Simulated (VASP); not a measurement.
# CdSe in VASP: a series of runs, part 2 of 2

VASP 6.6.1.

## (3) Relaxation of cell and atoms, PBE+D3(BJ)

This run uses another cell than the first one, of 28.10 Å³/atom.

Contents of INCAR:

```
PREC     = Accurate       # precision mode
ENCUT    = 600            # plane-wave cutoff, eV
EDIFF    = 1E-6           # SCF threshold, eV
ISMEAR   = 0              # smearing method
SIGMA    = 0.01           # smearing width, eV
LREAL    = False          # projectors in reciprocal space
LASPH    = True           # aspherical terms in the spheres
NELM     = 60             # most SCF steps
ALGO     = Normal         # electronic algorithm
ISIF     = 3              # what is computed and relaxed
LWAVE    = False          # write WAVECAR
LCHARG   = False          # write CHGCAR
GGA      = PE             # functional
IVDW     = 12             # dispersion correction
IBRION   = 2              # ionic algorithm
NSW      = 80             # ionic steps
EDIFFG   = -0.001         # ionic threshold
```

Contents of KPOINTS:

```
regular mesh
0
Gamma
  9 9 6
```

Contents of POSCAR:

```
CdSe
1.0
    4.2999998636      0.0000000000      0.0000000000
   -2.1499999318      3.7239091181      0.0000000000
    0.0000000000      0.0000000000      7.0200000000
Cd Se
2 2
Direct
    0.3333333333      0.6666666667      0.0046827954
    0.6666666667      0.3333333333      0.5046827954
    0.3333333333      0.6666666667      0.3803172046
    0.6666666667      0.3333333333      0.8803172046
```

Potentials or basis: VASP PAW PBE potentials, release 64 (Cd, Se).

Launch:

```
cat potpaw_PBE.64/Cd/POTCAR potpaw_PBE.64/Se/POTCAR > POTCAR
mpirun -np 1 vasp_std > vasp.out
```

OUTCAR:

```text
PREC = Accurate
   ENCUT = 600
   EDIFF = 1E-6
   ISMEAR = 0
   LREAL = False
   LASPH = True
   NELM = 60
   ISIF = 3
   GGA = PE
   IVDW = 12
   IBRION = 2
   NSW = 80
   EDIFFG = -0.001
 IVDW          = 12

 ion  position               nearest neighbor table
   1  0.333  0.667  0.005-   4 2.63   4 2.63   4 2.63   3 2.64
   2  0.667  0.333  0.505-   3 2.63   3 2.63   3 2.63   4 2.64
   3  0.333  0.667  0.380-   2 2.63   2 2.63   2 2.63   1 2.64
   4  0.667  0.333  0.880-   1 2.63   1 2.63   1 2.63   2 2.64

  LATTYP: Found a hexagonal cell.
 ALAT       =     4.2999998636
 C/A-ratio  =     1.6325581913

  Lattice vectors:

 A1 = (   4.2999998636,   0.0000000000,   0.0000000000)
 A2 = (  -2.1499999318,   3.7239091181,   0.0000000000)
 A3 = (   0.0000000000,   0.0000000000,   7.0200000000)

Analysis of symmetry for initial positions (statically):
=====================================================================
 Subroutine PRICEL returns:
 Original cell was already a primitive cell.

 Routine SETGRP: Setting up the symmetry group for a
 hexagonal supercell.

 Subroutine GETGRP returns: Found 12 space group operations
 (whereof  6 operations were pure point group operations)
 out of a pool of 24 trial point group operations.

The static configuration has the point symmetry C_3v.
 The point group associated with its full space group is C_6v.

Analysis of symmetry for dynamics (positions and initial velocities):
=====================================================================
 Subroutine PRICEL returns:
 Original cell was already a primitive cell.

 Routine SETGRP: Setting up the symmetry group for a
 hexagonal supercell.

 Subroutine GETGRP returns: Found 12 space group operations
 (whereof  6 operations were pure point group operations)
 out of a pool of 24 trial point group operations.

The dynamic configuration has the point symmetry C_3v.
 The point group associated with its full space group is C_6v.

 Subroutine INISYM returns: Found 12 space group operations
 (whereof  6 operations are pure point group operations),
 and found     1 'primitive' translations

----------------------------------------------------------------------------------------

                                     Primitive cell

  volume of cell :     112.4099

  direct lattice vectors                    reciprocal lattice vectors
     4.299999864  0.000000000  0.000000000     0.232558147  0.134267509  0.000000000
    -2.149999932  3.723909118  0.000000000     0.000000000  0.268535017  0.000000000
     0.000000000  0.000000000  7.020000000     0.000000000  0.000000000  0.142450142

  length of vectors
     4.299999864  4.299999864  7.020000000     0.268535017  0.268535017  0.142450142

  position of ions in fractional coordinates (direct lattice)
     0.333333333  0.666666667  0.004682795
     0.666666667  0.333333333  0.504682795
     0.333333333  0.666666667  0.380317205
     0.666666667  0.333333333  0.880317205

  ion indices of the primitive-cell ions
   primitive index   ion index
                 1           1
                 2           2
                 3           3
                 4           4

----------------------------------------------------------------------------------------

 KPOINTS: regular mesh

Automatic generation of k-mesh.
 Grid dimensions read from file:
 generate k-points for:    9    9    6

 Generating k-lattice:

  Cartesian coordinates                     Fractional coordinates (reciprocal lattice)
     0.025839794  0.014918612  0.000000000     0.111111111  0.000000000  0.000000000
     0.000000000  0.029837224  0.000000000     0.000000000  0.111111111  0.000000000
     0.000000000  0.000000000  0.023741690     0.000000000  0.000000000  0.166666667

  Length of vectors
     0.029837224  0.029837224  0.023741690

  Shift w.r.t. Gamma in fractional coordinates (k-lattice)
     0.000000000  0.000000000  0.000000000

 Subroutine IBZKPT returns following result:
 ===========================================

 Found     48 irreducible k-points:

 Following reciprocal coordinates:
            Coordinates               Weight
  0.000000  0.000000  0.000000      1.000000
  0.111111 -0.000000  0.000000      6.000000
  0.222222 -0.000000  0.000000      6.000000
  0.333333 -0.000000  0.000000      6.000000
  0.444444 -0.000000  0.000000      6.000000
  0.111111  0.111111  0.000000      6.000000
[... 16 lines left out ...]
  0.333333  0.222222  0.166667     24.000000
  0.333333  0.333333  0.166667      4.000000
 [... further k-points ...]
   k-points           NKPTS =     48   k-points in BZ     NKDIM =     48   number of bands    NBANDS=     22
   number of dos      NEDOS =    301   number of ions     NIONS =      4
   total plane-waves  NPLWV =  72576
   dimension x,y,z NGX =    36 NGY =   36 NGZ =   56
   dimension x,y,z NGXF=    72 NGYF=   72 NGZF=  112
   ions per type =               2   2
   NGX,Y,Z   is equivalent  to a cutoff of  13.92, 13.92, 13.26 a.u.
   NGXF,Y,Z  is equivalent  to a cutoff of  27.84, 27.84, 26.52 a.u.
 SYSTEM =  unknown system
   PREC   = accura    normal or accurate (medium, high low for compatibility)
   ISTART =      0    job   : 0-new  1-cont  2-samecut
   ICHARG =      2    charge: 1-file 2-atom 10-const
   ISPIN  =      1    spin polarized calculation?
   LNONCOLLINEAR =      F non collinear calculations
   LSORBIT =      F    spin-orbit coupling
   LASPH  =      T    aspherical Exc in radial PAW
   ENCUT  =  600.0 eV  44.10 Ry    6.64 a.u.   8.59  8.59 14.02*2*pi/ulx,y,z
   NELM   =     60;   NELMIN=  2; NELMDL= -5     # of ELM steps
   EDIFF  = 0.1E-05   stopping-criterion for ELM
   LREAL  =      F    real-space projection
   EDIFFG = -.1E-02   stopping-criterion for IOM
   NSW    =     80    number of steps for IOM
   IBRION =      2    ionic relax: 0-MD 1-quasi-New 2-CG
   NFREE  =      1    steps in history (QN), initial steepest desc. (CG)
   ISIF   =      3    stress and relaxation
   ISYM   =      2    0-nonsym 1-usesym 2-fastsym
   POTIM  = 0.5000    time-step for ionic-motion
   TEBEG  =    0.0;   TEEND  =   0.0 temperature during run
   PSTRESS=    0.0 pullay stress
   NELECT =      36.0000    total number of electrons
   NUPDOWN=      -1.0000    fix difference up-down
   EMIN   =  10.00;   EMAX   =-10.00  energy-range for DOS
   EFERMI =   0.00;   METHOD = LEGACY
   ISMEAR =     0;   SIGMA  =   0.01  broadening in eV -4-tet -1-fermi 0-gaus
   EFERMI_NEDOS =   21; number of points for ismear=-14 and -15
   IALGO  =     38    algorithm
   IMIX   =      4    mixing-type and parameters
     AMIX     =   0.40;   BMIX     =  1.00
     AMIX_MAG =   1.60;   BMIX_MAG =  1.00
  volume/ion in A,a.u.               =      28.10       189.64
  Fermi-wavevector in a.u.,A,eV,Ry     =   1.120059  2.116604 17.068938  1.254532
  Thomas-Fermi vector in A             =   2.256702
   LORBIT       =      0    0 simple, 1 ext, 2 COOP (PROOUT), +10 PAW based schemes
   GGA     = PE    functional components
   LHFCALC =     F    Hartree Fock is set to
   AEXX    =    0.0000 exact exchange contribution
   IVDW    =    12    specifies the selected vdW correction
   LEPSILON=     F    determine dielectric tensor
   LRPA    =     F    only Hartree local field effects (RPA)
 conjugate gradient relaxation of ions
 non-spin polarized calculation
 Gauss-broadening in eV      SIGMA  =   0.01
  energy-cutoff  :      600.00
  volume of cell :      112.41
 maximum number of plane-waves:      3791
 NGX is ok and might be reduce to    36
   NGX = 17   NGY = 17   NGZ = 29

--------------------------------------- Ionic step        1  -------------------------------------------

 number of electron      35.9999997 magnetization

 Free energy of the ion-electron system (eV)
  ---------------------------------------------------
  ext. energy  EPLUGINS =         0.00000000
  ---------------------------------------------------
  free energy    TOTEN  =       -10.92587701 eV

  energy without entropy =      -10.92587701  energy(sigma->0) =      -10.92587701

------------------------ aborting loop because EDIFF is reached ----------------------------------------

 Edisp (eV)   -1.27611

 E8    (eV) :    -0.5460
[... 111 lines left out ...]
  FREE ENERGIE OF THE ION-ELECTRON SYSTEM (eV)
  ---------------------------------------------------
  free  energy   TOTEN  =       -12.2102734161 eV

  energy  without entropy=      -12.2102734161  energy(sigma->0) =      -12.21027342

[... ionic steps 4 to 21 ...]

--------------------------------------- Ionic step       22  -------------------------------------------

 number of electron      36.0000005 magnetization

------------------------ aborting loop because EDIFF is reached ----------------------------------------
[... 79 lines left out ...]
--------------------------------------- Ionic step       24  -------------------------------------------

 number of electron      36.0000005 magnetization

 Free energy of the ion-electron system (eV)
  ---------------------------------------------------
  ext. energy  EPLUGINS =         0.00000000
  ---------------------------------------------------
  free energy    TOTEN  =       -10.96486036 eV

  energy without entropy =      -10.96486036  energy(sigma->0) =      -10.96486036

 E-fermi :   0.8291     XC(G=0):  -8.7875

 val. band max:        0.7890066566   @ k =   0.0000   0.0000   0.0000
 cond. band min:       1.4061071382   @ k =   0.0000   0.0000   0.0000
 fundamental gap:      0.6171004816
 Fermi energy:         0.8291337326

 k-point     1 :       0.0000    0.0000    0.0000
  band No.  band energies     occupation
      1     -11.7022      2.00000
      2     -11.3436      2.00000
      3      -7.0775      2.00000
      4      -7.0694      2.00000
      5      -7.0694      2.00000
      6      -7.0050      2.00000
[... 589 lines left out ...]
     21       5.2559      0.00000
     22       7.3766      0.00000

 [... further k-points ...]

------------------------ aborting loop because EDIFF is reached ----------------------------------------

 Edisp (eV)   -1.24543

 E8    (eV) :    -0.5322
[... 27 lines left out ...]
  FREE ENERGIE OF THE ION-ELECTRON SYSTEM (eV)
  ---------------------------------------------------
  free  energy   TOTEN  =       -12.2102895774 eV

  energy  without entropy=      -12.2102895774  energy(sigma->0) =      -12.21028958

 reached required accuracy - stopping structural energy minimisation
```

Run time: 17 min. Hardware: 1 thread of Intel Xeon Platinum 8488C (Sapphire Rapids), shared host; peak memory 0.36 GiB.

What came out:

| Item | Value |
| --- | --- |
| Free energy | -12.2103 eV |
| Relaxed volume | 28.71 Å³/atom |
| Relaxed cell | a = 4.329 Å, b = 4.329 Å, c = 7.077 Å, α = 90.00°, β = 90.00°, γ = 120.00° |
| Space group after relaxing (to 0.1 Å) | P6_3mc (No. 186) |
| Energy gained by relaxing | 2.1 meV/atom |
| Ionic steps | 24 |
| Pressure after relaxing | 0.0 GPa |
| Band gap on the k mesh | 0.62 eV |
| Dispersion energy per atom | -0.311 eV |

The path:
| step | energy change (eV) | largest force (eV/Å) | pressure (GPa) | volume (Å³) |
| --- | --- | --- | --- | --- |
| 1 | 0.0000 | 0.0065 | 1.11 | 112.41 |
| 2 | -0.0075 | 0.0024 | -0.34 | 115.62 |
| 3 | -0.0083 | 0.0035 | 0.00 | 114.83 |
| 4 | -0.0083 | 0.0035 | 0.00 | 114.78 |
| 5 | -0.0083 | 0.0035 | 0.02 | 114.78 |
| 6 | -0.0083 | 0.0035 | 0.02 | 114.78 |
| 7 | -0.0083 | 0.0036 | 0.02 | 114.78 |
| 8 | -0.0083 | 0.0036 | 0.02 | 114.78 |
| 9 | -0.0083 | 0.0035 | 0.02 | 114.78 |
| 10 | -0.0083 | 0.0027 | 0.02 | 114.79 |
| 11 | -0.0083 | 0.0015 | 0.00 | 114.83 |
| 12 | -0.0083 | 0.0006 | 0.00 | 114.83 |
| 13 | -0.0083 | 0.0007 | 0.01 | 114.82 |
| 14 | -0.0083 | 0.0035 | 0.00 | 114.81 |
| 15 | -0.0083 | 0.0011 | 0.01 | 114.82 |
| 16 | -0.0083 | 0.0004 | 0.01 | 114.82 |
| 17 | -0.0083 | 0.0004 | 0.01 | 114.82 |
| 18 | -0.0083 | 0.0003 | 0.00 | 114.82 |
| 19 | -0.0083 | 0.0001 | 0.02 | 114.83 |
| 20 | -0.0083 | 0.0004 | -0.01 | 114.85 |
| 21 | -0.0083 | 0.0000 | -0.01 | 114.84 |
| 22 | -0.0083 | 0.0002 | 0.00 | 114.83 |
| 23 | -0.0083 | 0.0004 | -0.01 | 114.83 |
| 24 | -0.0083 | 0.0006 | 0.00 | 114.83 |

Final structure:
```
Cd Se
1.0
     4.32851    0.00000    0.00000
    -2.16426    3.74860    0.00000
     0.00000    0.00000    7.07698
Cd Se
2 2
Direct
  0.33333 0.66667 0.00491
  0.66667 0.33333 0.50491
  0.33333 0.66667 0.38009
  0.66667 0.33333 0.88009
```

Levels at points of the mesh, in eV from the valence-band top:
```tsv
k point	band 15	band 16	band 17	band 18	band 19	band 20	band 21	band 22
(0.00, 0.00, 0.00)	-0.73	-0.06	0.00	0.00	0.62	2.20	5.86	5.86
(0.00, 0.00, 0.50)	-0.38	-0.38	-0.38	-0.38	2.34	2.34	5.82	5.82
```

Caveat: semilocal functionals underestimate gaps, and a narrow one can read as zero. Zero-point motion and thermal expansion aren't in these numbers.
